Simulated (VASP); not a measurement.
# HfZrMo4 (F-43m) in VASP: single point with r2SCAN

Aim: the single point of HfZrMo4 with r2SCAN.

Program: VASP 6.6.1. These are calculated values, not measurements. Logs are shortened: lines on timing, memory, paths and dates and some standing lists are left out, and cuts for length are marked.

## 1. The cell of the first run

The structure is cubic, space group F-43m (No. 216). The conventional cell has a = 7.569 Å, b = 7.569 Å, c = 7.569 Å, α = 90.00°, β = 90.00°, γ = 90.00°. Zr (site symmetry -43m) has 12 Mo at 3.14 Å and 4 Hf at 3.28 Å within 4.1 Å. Within 4.1 Å of Hf (site symmetry -43m) lie 12 Mo at 3.14 Å and 4 Zr at 3.28 Å. Within 3.5 Å of Mo (site symmetry 3m) lie 6 Mo at 2.68 Å and 3 Hf at 3.14 Å and 3 Zr at 3.14 Å.

## 2. Single point, r2SCAN

POSCAR

```
HfZrMo4
1.0
    0.0000000000      3.7843718825      3.7843718825
    3.7843718825      0.0000000000      3.7843718825
    3.7843718825      3.7843718825      0.0000000000
Zr Hf Mo
1 1 4
Direct
    0.0000000000      0.0000000000      0.0000000000
    0.7500000000      0.7500000000      0.7500000000
    0.3750031115      0.3750031115      0.3750031115
    0.8749906656      0.3750031115      0.3750031115
    0.3750031115      0.3750031115      0.8749906656
    0.3750031115      0.8749906656      0.3750031115
```

INCAR.step1

```
SYSTEM = HfZrMo4
PREC = Accurate ; ENCUT = 520
ISMEAR = 0 ; SIGMA = 0.1
LREAL = .FALSE. ; LASPH = .TRUE.
NELM = 80 ; NBANDS = 48
GGA = PE ; ALGO = Normal
EDIFF = 1E-4 ; LWAVE = .TRUE.
LCHARG = .FALSE.
```

INCAR.step2

```
SYSTEM = HfZrMo4
PREC = Accurate ; ENCUT = 520
EDIFF = 1E-6 ; ISMEAR = 0
SIGMA = 0.1 ; LREAL = .FALSE.
LASPH = .TRUE. ; NELM = 80
ALGO = Normal ; ISIF = 2
LWAVE = .FALSE. ; LCHARG = .TRUE.
METAGGA = R2SCAN ; LMIXTAU = .TRUE.
LELF = .TRUE. ; LVHAR = .TRUE.
NBANDS = 48 ; ISTART = 1
```

KPOINTS

```
Automatic mesh
0
G
  8 8 8
  0 0 0
```

Potentials or basis: VASP PAW PBE potentials, release 64 (Zr_sv, Hf_pv, Mo_sv).

Command:

```bash
cat potpaw_PBE.64/Zr_sv/POTCAR potpaw_PBE.64/Hf_pv/POTCAR potpaw_PBE.64/Mo_sv/POTCAR > POTCAR
cp INCAR.step1 INCAR
mpirun -np 1 vasp_std > vasp.out
cp INCAR.step2 INCAR
mpirun -np 1 vasp_std > vasp.out
```

OUTCAR:

```text
SYSTEM = HfZrMo4
   PREC = Accurate
   ENCUT = 520
   EDIFF = 1E-6
   ISMEAR = 0
   LREAL = .FALSE.
   LASPH = .TRUE.
   NELM = 80
   ISIF = 2
   METAGGA = R2SCAN
   ISTART = 1

 ion  position               nearest neighbor table
   1  0.000  0.000  0.000-   4 3.14   6 3.14   4 3.14   5 3.14   5 3.14   6 3.14   3 3.14   3 3.14
                             3 3.14   4 3.14   5 3.14   6 3.14   2 3.28   2 3.28   2 3.28   2 3.28
   2  0.750  0.750  0.750-   4 3.14   5 3.14   6 3.14   3 3.14   3 3.14   3 3.14   6 3.14   4 3.14
                             6 3.14   5 3.14   4 3.14   5 3.14   1 3.28   1 3.28   1 3.28   1 3.28
   3  0.375  0.375  0.375-   4 2.68   5 2.68   6 2.68   5 2.68   6 2.68   4 2.68   2 3.14   2 3.14
                             2 3.14   1 3.14   1 3.14   1 3.14
   4  0.875  0.375  0.375-   3 2.68   5 2.68   6 2.68   3 2.68   5 2.68   6 2.68   2 3.14   2 3.14
                             2 3.14   1 3.14   1 3.14   1 3.14
   5  0.375  0.375  0.875-   3 2.68   4 2.68   6 2.68   3 2.68   6 2.68   4 2.68   2 3.14   2 3.14
                             2 3.14   1 3.14   1 3.14   1 3.14
   6  0.375  0.875  0.375-   3 2.68   4 2.68   5 2.68   5 2.68   3 2.68   4 2.68   2 3.14   2 3.14
                             2 3.14   1 3.14   1 3.14   1 3.14

  LATTYP: Found a face centered cubic cell.
 ALAT       =     7.5687437650

  Lattice vectors:

 A1 = (   0.0000000000,   3.7843718825,   3.7843718825)
 A2 = (   3.7843718825,   0.0000000000,   3.7843718825)
 A3 = (   3.7843718825,   3.7843718825,   0.0000000000)

Analysis of symmetry for initial positions (statically):
=====================================================================
 Subroutine PRICEL returns:
 Original cell was already a primitive cell.

 Routine SETGRP: Setting up the symmetry group for a
 face centered cubic supercell.

 Subroutine GETGRP returns: Found 24 space group operations
 (whereof 24 operations were pure point group operations)
 out of a pool of 48 trial point group operations.

The static configuration has the point symmetry T_d .

Analysis of symmetry for dynamics (positions and initial velocities):
=====================================================================
 Subroutine PRICEL returns:
 Original cell was already a primitive cell.

 Routine SETGRP: Setting up the symmetry group for a
 face centered cubic supercell.

 Subroutine GETGRP returns: Found 24 space group operations
 (whereof 24 operations were pure point group operations)
 out of a pool of 48 trial point group operations.

The dynamic configuration has the point symmetry T_d .

 Subroutine INISYM returns: Found 24 space group operations
 (whereof 24 operations are pure point group operations),
 and found     1 'primitive' translations

----------------------------------------------------------------------------------------

[... 111 lines left out ...]
   NELECT =      78.0000    total number of electrons
   NUPDOWN=      -1.0000    fix difference up-down
   EMIN   =  10.00;   EMAX   =-10.00  energy-range for DOS
   EFERMI =   0.00;   METHOD = LEGACY
   ISMEAR =     0;   SIGMA  =   0.10  broadening in eV -4-tet -1-fermi 0-gaus
   EFERMI_NEDOS =   21; number of points for ismear=-14 and -15
   IALGO  =     38    algorithm
   IMIX   =      4    mixing-type and parameters
     AMIX     =   0.40;   BMIX     =  1.00
     AMIX_MAG =   1.60;   BMIX_MAG =  1.00
  volume/ion in A,a.u.               =      18.07       121.91
  Fermi-wavevector in a.u.,A,eV,Ry     =   1.467020  2.772265 29.281728  2.152146
  Thomas-Fermi vector in A             =   2.582687
   LORBIT       =      0    0 simple, 1 ext, 2 COOP (PROOUT), +10 PAW based schemes
   METAGGA = R2SCAN    functional components
   LHFCALC =     F    Hartree Fock is set to
   AEXX    =    0.0000 exact exchange contribution
   IVDW    =     0    specifies the selected vdW correction
   LEPSILON=     F    determine dielectric tensor
   LRPA    =     F    only Hartree local field effects (RPA)
 non-spin polarized calculation
 Gauss-broadening in eV      SIGMA  =   0.10
  energy-cutoff  :      520.00
  volume of cell :      108.40
 maximum number of plane-waves:      2954
   NGX = 19   NGY = 19   NGZ = 19

 number of electron      77.9999988 magnetization

 Free energy of the ion-electron system (eV)
  ---------------------------------------------------
  ext. energy  EPLUGINS =         0.00000000
  ---------------------------------------------------
  free energy    TOTEN  =      -173.17899992 eV

  energy without entropy =     -173.17028013  energy(sigma->0) =     -173.17464003

 E-fermi :   9.7307     XC(G=0): -13.5431

 val. band max:        9.6629777696   @ k =   0.5000   0.3750   0.1250
 cond. band min:       9.7339751618   @ k =   0.3750   0.3750   0.0000
 fundamental gap:      0.0709973922
 Fermi energy:         9.7306550264

 k-point     1 :       0.0000    0.0000    0.0000
  band No.  band energies     occupation
      1     -52.9237      2.00000
      2     -52.6107      2.00000
      3     -52.6107      2.00000
      4     -52.6107      2.00000
      5     -40.3333      2.00000
      6     -27.4519      2.00000
[... 1213 lines left out ...]
     47      12.4677      0.00000
     48      12.5757      0.00000

 [... further k-points ...]

------------------------ aborting loop because EDIFF is reached ----------------------------------------

  FORCE on cell =-STRESS in cart. coord.  units (eV):
  Direction    XX          YY          ZZ          XY          YZ          ZX
  --------------------------------------------------------------------------------------
  -------------------------------------------------------------------------------------
  Total        0.2123539      0.2123539      0.2123539      0.0000000      0.0000000      0.0000000
  in kB        3.1387697      3.1387697      3.1387697      0.0000000      0.0000000      0.0000000
  external PRESSURE =       3.1387697 kB  Pullay stress =       0.0000000 kB

 VOLUME and BASIS-vectors are now :
 -----------------------------------------------------------------------------
  energy-cutoff  :      520.00
  volume of cell :      108.40
      direct lattice vectors                 reciprocal lattice vectors
     0.000000000  3.784371882  3.784371882    -0.132122322  0.132122322  0.132122322
     3.784371882  0.000000000  3.784371882     0.132122322 -0.132122322  0.132122322
     3.784371882  3.784371882  0.000000000     0.132122322  0.132122322 -0.132122322

 POSITION                                       TOTAL-FORCE (eV/Angst)
 -----------------------------------------------------------------------------------
      0.00000      0.00000      0.00000         0.000000      0.000000      0.000000
      5.67656      5.67656      5.67656         0.000000      0.000000      0.000000
      2.83830      2.83830      2.83830         0.002708      0.002708      0.002708
      2.83830      4.73044      4.73044         0.002708     -0.002708     -0.002708
      4.73044      4.73044      2.83830        -0.002708     -0.002708      0.002708
      4.73044      2.83830      4.73044        -0.002708      0.002708     -0.002708
 -----------------------------------------------------------------------------------
    total drift:                               -0.000002     -0.000002     -0.000002

  FREE ENERGIE OF THE ION-ELECTRON SYSTEM (eV)
  ---------------------------------------------------
  free  energy   TOTEN  =      -173.1789999190 eV

  energy  without entropy=     -173.1702801317  energy(sigma->0) =     -173.17464003
```

It took 7.6 min on 1 thread of AMD EPYC 7R13 (Zen 3), shared host; peak memory 0.31 GiB.

Results:

| Property | Result |
| --- | --- |
| Free energy | -173.1790 eV |
| Pressure | 0.3 GPa |
| Band gap on the k mesh | zero (bands 39 and 40 overlap by 1.57 eV) |

Caveat: the PAW data sets were made with another functional, which shifts forces and pressure a little; spin-orbit coupling is left out, which moves the levels of the heavy elements.

The gap in the log of VASP goes by the Fermi energy; the results here count the filled bands.